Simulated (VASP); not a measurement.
# Zr2SiC: pressure against volume scale, fitted and tested on a withheld row

System: Zr2SiC, 2 Zr, 1 Si and 1 C in the cell, space group R-3m. It takes the structure of COD entry 1539492, ZrC (space group 225 there), with some of its atoms replaced by other elements, volume scaled by an estimate. From the study “Zr2SiC with PBE + D4: from relaxation to properties”.

Method: PBE with D4; plane waves and PAW (Zr_sv, Si, C); invented cell (VASP 6.6.1). Settings shared by all rows: PAW datasets (Zr_sv, Si, C), PAW release PBE 64, 7×7×7 k-mesh, ENCUT 520 eV, ISMEAR -1, SIGMA 0.05 eV. Spin-orbit coupling is left out; it would split some degenerate bands. The k-sampling is coarse for a metal, so the Fermi level, pressures and the shape of the cell carry errors. All values are for a static lattice at zero temperature.

The table, with one value held back:

| volume scale | pressure (GPa) |
| --- | --- |
| 0.94 | ? |
| 0.96 | 7.39 |
| 0.98 | 3.50 |
| 1 | -0.01 |
| 1.02 | -3.20 |
| 1.04 | -6.07 |
| 1.06 | -8.67 |

What pressure should the row at volume scale = 0.94 hold? Fit a suitable law to the other rows.

**Law.** The bulk modulus is B = −dP/d ln V, and it changes with volume, so the pressure is fitted as a parabola in u = ln(V/1). In symbols, P = c0 + c1 u + c2 u², with pressure in GPa.

**Fit.** Least squares on 6 rows gives c0 = -0.010017, c1 = -167.677 and c2 = 329.026.

| volume scale | u | computed | fit | computed − fit |
| --- | --- | --- | --- | --- |
| 0.96 | -0.040822 | 7.39 | 7.383 | 0.007 |
| 0.98 | -0.020203 | 3.50 | 3.512 | -0.012 |
| 1 | 0 | -0.01 | -0.010 | 0.000 |
| 1.02 | 0.019803 | -3.20 | -3.201 | 0.001 |
| 1.04 | 0.039221 | -6.07 | -6.080 | 0.010 |
| 1.06 | 0.058269 | -8.67 | -8.663 | -0.007 |

At V = 1, where u = 0, the slope gives B = −dP/d ln V = 168 GPa. The fit crosses zero pressure at u = -6.0e-5, V = 0.9999.

Shape and fractional positions are held, so this modulus can lie above that of a cell free to relax.

**Prediction.** At volume scale = 0.94, u = -0.061875, so the law predicts 11.625 GPa. The computed value is 11.70 GPa, 0.075 above the prediction (0.6 % of it). The row lies beyond the fitted rows, so this is an extrapolation. The miss is 10 times the rms residual of the fit, 0.008.

Wall times in the study that this comes from, which may hold more runs than are used here (VASP, SCF, PBE+D4, Zr2SiC, 4 atoms, k-mesh 7×7×7, cutoff 520 eV): 7 runs, 74 s to 1.7 min each, on 2 MPI ranks of Intel Xeon 6975P-C (Granite Rapids), shared host.

[Hosts, paths, dates, database ids (printed as entryN), source tags and the programs' standing remarks are cut or masked in the printed files.]

[A measured line is paired with the nearest computed mode of its activity, which favours agreement.]

[In band tables of VASP the shares of atoms and orbitals are scaled to a sum of 1 inside the atoms' spheres.]
